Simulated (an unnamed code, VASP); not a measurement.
# Si53GeC54 (Ge_Si) in two plane-wave programs

One calculation is typed for both programs; each brings its own data sets. How far apart do they land? The cell is taken from a series of runs on this material, whose earlier steps may have relaxed, scaled, displaced or heated it; both programs get it as it stands.

Program: the unnamed code. Level of theory: plane waves, with VASP 6.6.1 beside it; r2SCAN. Results are calculated unless marked as measured.

**1. Starting point**

The cell holds 108 atoms: 53 Si, 54 C and 1 Ge. Its edges and angles: a = 9.236 Å, b = 9.236 Å, c = 15.108 Å, α = 90.0°, β = 90.0°, γ = 120.0°. It derives from SiC (SiC (P6_3mc)). Nearest the centre at fractional (0.667, 0.667, 0.500): Ge108 at 0.01 Å, C106 at 1.94 Å, C88 at 1.96 Å, C82 at 1.96 Å, C103 at 1.96 Å, Si17 at 3.08 Å, Si5 at 3.08 Å, Si47 at 3.08 Å.

**2. The unnamed code: single point, r2SCAN**

The unnamed code runs on its PAW soft_1 files.

A single point takes one fixed geometry, so differences don't come from the geometry; what else differs is listed under the comparison.

Contents of input.yaml:

```yaml
crystal:
  checkpoint: "../qm1_M1.relax.run"
  host: checkpoint
basis:
  ecutwfc: 500
  xc_grid: 2
hamiltonian:
  xc: r2scan
  pseudopotentials: { kind: paw, paw: { folder: soft_1 } }
kpoints:
  mp_grid: { grid: [2, 2, 2], shift: [0.5, 0.5, 0.5] }
scf:
  occupations: { method: fermi_dirac, width: 0.01 }
  max_iter: 60
output:
  forces: true
  eigenvalues: true
  charged_corrections: { defect_position: [0.666667, 0.666667, 0.499722] }
checkpoint:
  read: "../qm1_M1.relax.run"
  write: "../qm1_M1.point_neutral.run"
  compress: false
  write_wavefunctions: false
  write_every: 100000
```

Run with:

```console
dft run input.yaml --threads 4 --pin off --max-ram 15073MiB --backend cpu --events-out ev --progress --plain --runs-dir out
```

Numbers of over 12 decimals in the logs are rounded to 6 here.

The program printed:

```text
Warning: checkpoint.read: spin treatment differs: saved collinear, current unpolarized; the saved charge density seeds this run and the saved magnetisation is not carried: this deck is unpolarised; the saved density holds an absolute magnetisation of 1.1e0 μB; saved orbitals and DFT+U occupations are not carried; the saved kinetic-energy density and PAW projector densities are carried summed over spin
checkpoint.read: the saved state was converged at a total charge of -1 e, and this run's is 0 e: a saved density that it takes is scaled to its electron count
crystal.checkpoint: the structure is that of <dir>, a `relax` run, at its step 5: its result, under r2scan at a charge of -1 e; 108 atoms read, 0 with a starting moment; this deck's charge is 0 e; crystal.structure_sha256 for this input is
Engine: dft, aarch64-unknown-linux-gnu
Pseudopotentials: kind: paw
Pseudopotential: Si, paw, valence charge 4, recommended cutoff 500 eV (meta_gga), soft_1/Si.paw
Pseudopotential: C, paw, valence charge 4, recommended cutoff 500 eV (meta_gga), soft_1/C.paw
Pseudopotential: Ge, paw, valence charge 14, recommended cutoff 500 eV (meta_gga), soft_1/Ge.paw
Functional definition: r2SCAN
  parameter k0 = 0.174
  parameter k1 = 0.065
  parameter a1 = 4.9479
  exchange = r2scan_x(k0 = k0, k1 = k1, a1 = a1)
  correlation = r2scan_c
Crystal: 108 atoms, lattice volume = 1116.095 Å³
Basis set: ecut = 500 eV, 28399 PW (Γ), exchange–correlation on 144×144×240 points (8 copies of the dense FFT grid, shifted against one another)
Bands: 329, of which v1, the nominal top of the filled ones, is band 221 counted from 1 (220 counted from 0)
Symmetry: 1 space group operations
Space group: P1 (ITA 1), of the structure as read, at distance tolerance 1.0e-4 Å
k-points: 4 of 8 (time reversal used)
Non-local potential: Si, projectors of the file, l = 0: 2, l = 1: 2, l = 2: 1
Non-local potential: C, projectors of the file, l = 0: 2, l = 1: 2, l = 2: 1
Non-local potential: Ge, projectors of the file, l = 0: 2, l = 1: 2, l = 2: 3, l = 3: 1
PAW form: soft (Blöchl's): semilocal exchange-correlation on the pseudo side does not see the compensation charge
PAW frozen core: Si, regenerated for the run's functional (the file was generated under x = pbe(κ = 0.804, μ = 0.219515), c = pbe(β = 0.066725))
PAW frozen core: C, regenerated for the run's functional (the file was generated under x = pbe(κ = 0.804, μ = 0.219515), c = pbe(β = 0.066725))
PAW frozen core: Ge, regenerated for the run's functional (the file was generated under x = pbe(κ = 0.804, μ = 0.219515), c = pbe(β = 0.066725))
PAW one-centre angular grid: Si, 302 points (default); XC on 160 Gauss nodes
PAW one-centre angular grid: C, 302 points (default); XC on 219 of its mesh's 2255 points in the sphere
PAW one-centre angular grid: Ge, 590 points (default); XC on 160 Gauss nodes
Initial density: read from a saved state, or passed on in memory by an earlier SCF of this step, an earlier step, the calling program or the single point that the run made first
Initial wavefunctions: pseudopotential atomic-orbital guess
Functional: x = r2scan, c = r2scan; τ floored in thin density (d = 2e-4 eV/Å³)
iter 1 solved again at ethr=6.37e-5 eV; its pass at ethr=3.10e-3 eV (dr2=2.81e-1 eV) is discarded
SCF iter   1: F=—  HF=-51794.413744 eV  |F-HF|=—  |Δ(HF+E_count)|=         —  Δρ=4.56e-3  dr2=2.77e-1  dr2_τ=8.25e-3  ethr=6.37e-5  ⟨swp⟩=6.5  Hψ=9320  notcnv=0
preconditioner: auto → Resta (q_TF=auto, 2.338 Å⁻¹)  ε∞=4.3  [insulator: Δε(μ)=2.723 eV  Ē_g=12.781 eV  σ=0.010 eV  W_gap=1.00  n_scr=244 (ndim 8)  ℏωp=23.1 eV  f_vac=0.000  D(μ)=0.00/eV (n_scr^D=0)  ε∞_Penn≈4.3]
SCF iter   2: F=—  HF=-51794.358051 eV  |F-HF|=—  |Δ(HF+E_count)|=   5.57e-2  Δρ=2.08e-3  dr2=4.60e-2  dr2_τ=2.08e-3  ethr=6.27e-5  ⟨swp⟩=5.2  Hψ=2996  notcnv=0  defer=1
SCF iter   3: F=—  HF=-51794.360418 eV  |F-HF|=—  |Δ(HF+E_count)|=   2.37e-3  Δρ=6.89e-4  dr2=4.54e-3  dr2_τ=1.24e-4  ethr=1.04e-5  ⟨swp⟩=6.2  Hψ=3068  notcnv=0
SCF iter   4: F=—  HF=-51794.361537 eV  |F-HF|=—  |Δ(HF+E_count)|=   1.12e-3  Δρ=1.58e-4  dr2=2.23e-4  dr2_τ=6.98e-6  ethr=1.03e-6  ⟨swp⟩=2.0  Hψ=2531  notcnv=0  defer=175
SCF iter   5: F=—  HF=-51794.361429 eV  |F-HF|=—  |Δ(HF+E_count)|=   1.09e-4  Δρ=5.07e-5  dr2=2.01e-5  dr2_τ=1.03e-6  ethr=5.04e-8  ⟨swp⟩=2.0  Hψ=1999  notcnv=0  defer=175
SCF iter   6: F=—  HF=-51794.360989 eV  |F-HF|=—  |Δ(HF+E_count)|=   4.40e-4  Δρ=1.19e-5  dr2=1.58e-6  dr2_τ=8.00e-8  ethr=4.56e-9  ⟨swp⟩=2.0  Hψ=1997  notcnv=0  defer=175
SCF iter   7: F=-51794.360989 eV  HF=-51794.360989 eV  |F-HF|=7.67e-9  |Δ(HF+E_count)|=   6.08e-7  Δρ=2.82e-6  dr2=8.00e-8  dr2_τ=3.52e-9  ethr=2.26e-11  ⟨swp⟩=8.5  Hψ=7301  notcnv=0
SCF 1 converged in 7 iterations: F = -51794.360989 eV  dr2 = 8.00e-8
[...]
k-point 2: bands = [... 217 lower, 8.9361, 9.2144, 9.2558, 9.4320, 12.1356, 12.2422, 12.7454, 12.7606, ... 104 higher]
  k-point 3: bands = [... 217 lower, 8.9492, 9.2138, 9.2596, 9.4322, 12.1092, 12.2692, 12.7590, 12.7776, ... 104 higher]
```

The job ended after 3.2 min (4 threads of Arm Neoverse V1, shared host; peak memory 8.1 GiB).

**3. VASP: single point, r2SCAN**

The same cell, functional, mesh and smearing now go to VASP, with its own data sets.

Lines of VASP's logs that name or quote its potential files are left out.

Contents of INCAR:

```
SYSTEM = Si53GeC54
PREC = Accurate
ENCUT = 580
EDIFF = 1E-06
NELM = 120
ISMEAR = -1
SIGMA = 0.01
LREAL = Auto
ALGO = Normal
METAGGA = R2SCAN
LASPH = .TRUE.
NBANDS = 296
LORBIT = 11
LWAVE = .FALSE.
LCHARG = .FALSE.
ISIF = 2
ISYM = 0
GGA_COMPAT = .FALSE.
EFERMI = MIDGAP
LMIXTAU = .TRUE.
KPAR = 4
```

Contents of POSCAR:

```
Si53GeC54
1.0
    9.2359949282      0.0000000000      0.0000000000
   -4.6179974641      7.9986062370      0.0000000000
    0.0000000000      0.0000000000     15.1078644027
Si C Ge
53 54 1
Direct
    0.1118203765      0.2212209373      0.8327618887
    0.2197948237      0.1112803838      0.3326723643
[... 2 atom lines left out ...]
    0.9996070370      0.0010570704      0.4996899540
[... 2 atom lines left out ...]
    0.2199072300      0.4444312493      0.3326673376
    0.2217079498      0.4440532374      0.6664010253
[... 7 atom lines left out ...]
    0.9997469298      0.6669079099      0.4998544983
[... 5 atom lines left out ...]
    0.3316384169      0.9997067846      0.4998742469
[... 2 atom lines left out ...]
    0.5526343610      0.4437098789      0.3317380201
    0.5545391532      0.4424438911      0.6675406218
[... 1 atom line left out ...]
    0.3305088234      0.3319798385      0.4996660988
[... 2 atom lines left out ...]
    0.5528014462      0.7781582886      0.3316965434
    0.5545107649      0.7779921394      0.6672030720
[... 1 atom line left out ...]
    0.3309439263      0.6669209849      0.4997267943
[... 2 atom lines left out ...]
    0.8865259646      0.1110438032      0.3326680724
    0.8883814056      0.1107347072      0.6663826148
[... 1 atom line left out ...]
    0.6647768866      0.0007942724      0.4997270721
[... 2 atom lines left out ...]
    0.8865824038      0.4442936939      0.3328518344
    0.8880461092      0.4442331491      0.6662234514
[... 1 atom line left out ...]
    0.6643897368      0.3316130569      0.4998385771
[... 2 atom lines left out ...]
    0.8873219176      0.7784169154      0.3317663144
    0.8899142080      0.7778167201      0.6675510751
[... 3 atom lines left out ...]
    0.9973636684      0.0001353448      0.3744113739
[... 2 atom lines left out ...]
    0.2209431744      0.1107113747      0.5418703564
[... 5 atom lines left out ...]
    0.2210462148      0.4443170385      0.5416098255
[... 2 atom lines left out ...]
    0.9971243467      0.6670806877      0.3744954625
    0.1115837573      0.8886054736      0.7089190683
[... 1 atom line left out ...]
    0.2209071134      0.7774019178      0.5416132265
[... 3 atom lines left out ...]
    0.4439832512      0.2210163997      0.7089225914
[... 1 atom line left out ...]
    0.5539088953      0.1104574393      0.5416037456
[... 2 atom lines left out ...]
    0.3307883492      0.3335682173      0.3743833392
    0.4441397695      0.5548579223      0.7079444091
    0.5538983406      0.4436451965      0.2072498222
    0.5498403881      0.4361834660      0.5432027704
[... 2 atom lines left out ...]
    0.3307998454      0.6668625472      0.3745404998
    0.4439095932      0.8886403771      0.7087153273
    0.5538398590      0.7778334940      0.2072549226
    0.5507688947      0.7812107405      0.5431744527
[... 2 atom lines left out ...]
    0.6639561078      0.9999898122      0.3745392615
[... 2 atom lines left out ...]
    0.8875858811      0.1108476400      0.5415788516
[... 2 atom lines left out ...]
    0.6636935993      0.3336448350      0.3744789916
    0.7775493972      0.5550507488      0.7081693638
[... 1 atom line left out ...]
    0.8871774826      0.4441112471      0.5413448109
[... 2 atom lines left out ...]
    0.6640756672      0.6668355795      0.3699776385
    0.7774939302      0.8882103022      0.7079544194
    0.8881306174      0.7778377226      0.2072754239
    0.8954999663      0.7817892138      0.5432232886
[... 1 atom line left out ...]
    0.6651914357      0.6664223682      0.4996324732
```

Contents of KPOINTS:

```
Points of the shifted mesh
8
Reciprocal
 0.2500000000  0.2500000000  0.2500000000 1
 0.2500000000  0.2500000000  0.7500000000 1
 0.2500000000  0.7500000000  0.2500000000 1
 0.2500000000  0.7500000000  0.7500000000 1
 0.7500000000  0.2500000000  0.2500000000 1
 0.7500000000  0.2500000000  0.7500000000 1
 0.7500000000  0.7500000000  0.2500000000 1
 0.7500000000  0.7500000000  0.7500000000 1
```

Potentials, in the order of the species: Si, C and Ge_d (PBE family, release 64).

Run with:

```console
mpirun -np 8 vasp_std
```

The program printed:

```text
[banner, memory and clock lines left out]
running    8 mpi-ranks, on    1 nodes
[...]
|                                                                             |
|           W    W    AA    RRRRR   N    N  II  N    N   GGGG   !!!           |
|           W    W   A  A   R    R  NN   N  II  NN   N  G    G  !!!           |
|           W    W  A    A  R    R  N N  N  II  N N  N  G       !!!           |
|           W WW W  AAAAAA  RRRRR   N  N N  II  N  N N  G  GGG   !            |
|           WW  WW  A    A  R   R   N   NN  II  N   NN  G    G                |
|           W    W  A    A  R    R  N    N  II  N    N   GGGG   !!!           |
|                                                                             |
|     For optimal performance we recommend to set                             |
|       NCORE = 2 up to number-of-cores-per-socket                            |
|     NCORE specifies how many cores store one orbital (NPAR=cpu/NCORE).      |
|     This setting can greatly improve the performance of VASP for DFT.       |
[...]
|               ----> ADVICE to this user running VASP <----                  |
|                                                                             |
|     You enforced a specific xc type in the INCAR file but a different       |
|     [... a line on the potential file left out ...]
|     I HOPE YOU KNOW WHAT YOU ARE DOING!                                     |
|                                                                             |

 LDA part: xc-table for (None), standard interpolation
 POSCAR, INCAR and KPOINTS ok, starting setup
[...]
entering main loop
       N       E                     dE             d eps       ncg     rms          rms(c)
DAV:   1     0.229089951998E+04    0.22909E+04   -0.20565E+05  4848   0.168E+03
DAV:   2    -0.790620343768E+03   -0.30815E+04   -0.27823E+04  5352   0.346E+02
DAV:   3    -0.119007211923E+04   -0.39945E+03   -0.38844E+03  5584   0.131E+02
DAV:   4    -0.120948395761E+04   -0.19412E+02   -0.19237E+02  5896   0.313E+01
[...]
DAV:  25    -0.104751732019E+04   -0.11227E-05   -0.24618E-06  2848   0.264E-03    0.281E-03
DAV:  26    -0.104751732138E+04   -0.11961E-05   -0.75227E-07  2752   0.236E-03    0.873E-04
DAV:  27    -0.104751732201E+04   -0.62700E-06   -0.24782E-07  2752   0.133E-03
   1 F= -.10475173E+04 E0= -.10475173E+04  d E =0.000000E+00
```

OUTCAR, selected parts (step 3):

```text
  FREE ENERGIE OF THE ION-ELECTRON SYSTEM (eV)
  ---------------------------------------------------
  free  energy   TOTEN  =     -1047.5173220113 eV

  energy  without entropy=    -1047.5173220113  energy(sigma->0) =    -1047.51732201
```

The gap is read on the k-mesh alone, so it is an upper bound where the band edges lie off the mesh. The PAW data sets were made with PBE, which is usual practice but a small mismatch for other functionals.

**4. Side by side**

Known differences besides the potentials themselves: VASP keeps PBE cores, the unnamed code makes them for the functional; the cutoff is 500 eV in the unnamed code and 580 eV in VASP (PREC = Accurate, projectors in real space). Total energies have different zeros and are not compared.

The two programs side by side:

| quantity | unnamed code | VASP | difference |
| --- | --- | --- | --- |
| gap on the k mesh (eV) | 2.677 | 2.690 | -0.013 |

Forces on 10 of the 108 atoms, those with the largest forces and the largest differences (eV/Å; atoms numbered as in POSCAR):

| atom | unnamed code x, y, z | VASP x, y, z |
| --- | --- | --- |
| Si14 | -0.128, 0.088, 0.164 | -0.127, 0.087, 0.161 |
| Si16 | -0.183, 0.094, 0.119 | -0.181, 0.094, 0.118 |
| Si20 | -0.134, 0.076, 0.166 | -0.137, 0.077, 0.165 |
| Si22 | -0.172, 0.111, 0.114 | -0.169, 0.114, 0.112 |
| Si44 | -0.129, 0.087, 0.161 | -0.129, 0.090, 0.160 |
| Si46 | -0.176, 0.104, 0.128 | -0.175, 0.100, 0.127 |
| C66 | -0.181, 0.074, -0.067 | -0.181, 0.074, -0.065 |
| C88 | -0.090, 0.032, -0.063 | -0.120, 0.048, -0.049 |
| C103 | 0.071, -0.021, -0.091 | 0.071, -0.021, -0.127 |
| C106 | -0.025, -0.072, -0.001 | 0.004, -0.054, 0.012 |

The forces differ by 4.4 meV/Å r.m.s., which is 6.3 % of the r.m.s. force of 0.070 eV/Å (both taken over all components). A gap on the mesh is an upper bound, since the band edges may lie between its points.

**5. What came out**

```json
{
  "r.m.s. force difference (single point, r2SCAN)": "4.4 meV/Å"
}
```

The r.m.s. force difference is 4.4 meV/Å (single point, r2SCAN), within the 12 meV/Å picked in this series as the mark of a large difference. Such differences can come from data sets, numerical settings and the points named under the comparisons, not from the functional's error against experiment.

[Lines on the potential files, build, host, timing and source positions are cut from VASP's logs without a mark.]

[Logs are printed without paths, hosts, clocks, repeated set-up lines and the standing remarks that a program may print on its own settings, such as how far it seeks lower states.]

[Hosts, paths, dates, database ids (printed as entryN), source tags and the programs' standing remarks are cut or masked in the printed files.]

[VASP runs that did not converge can be left out without a line of their own.]
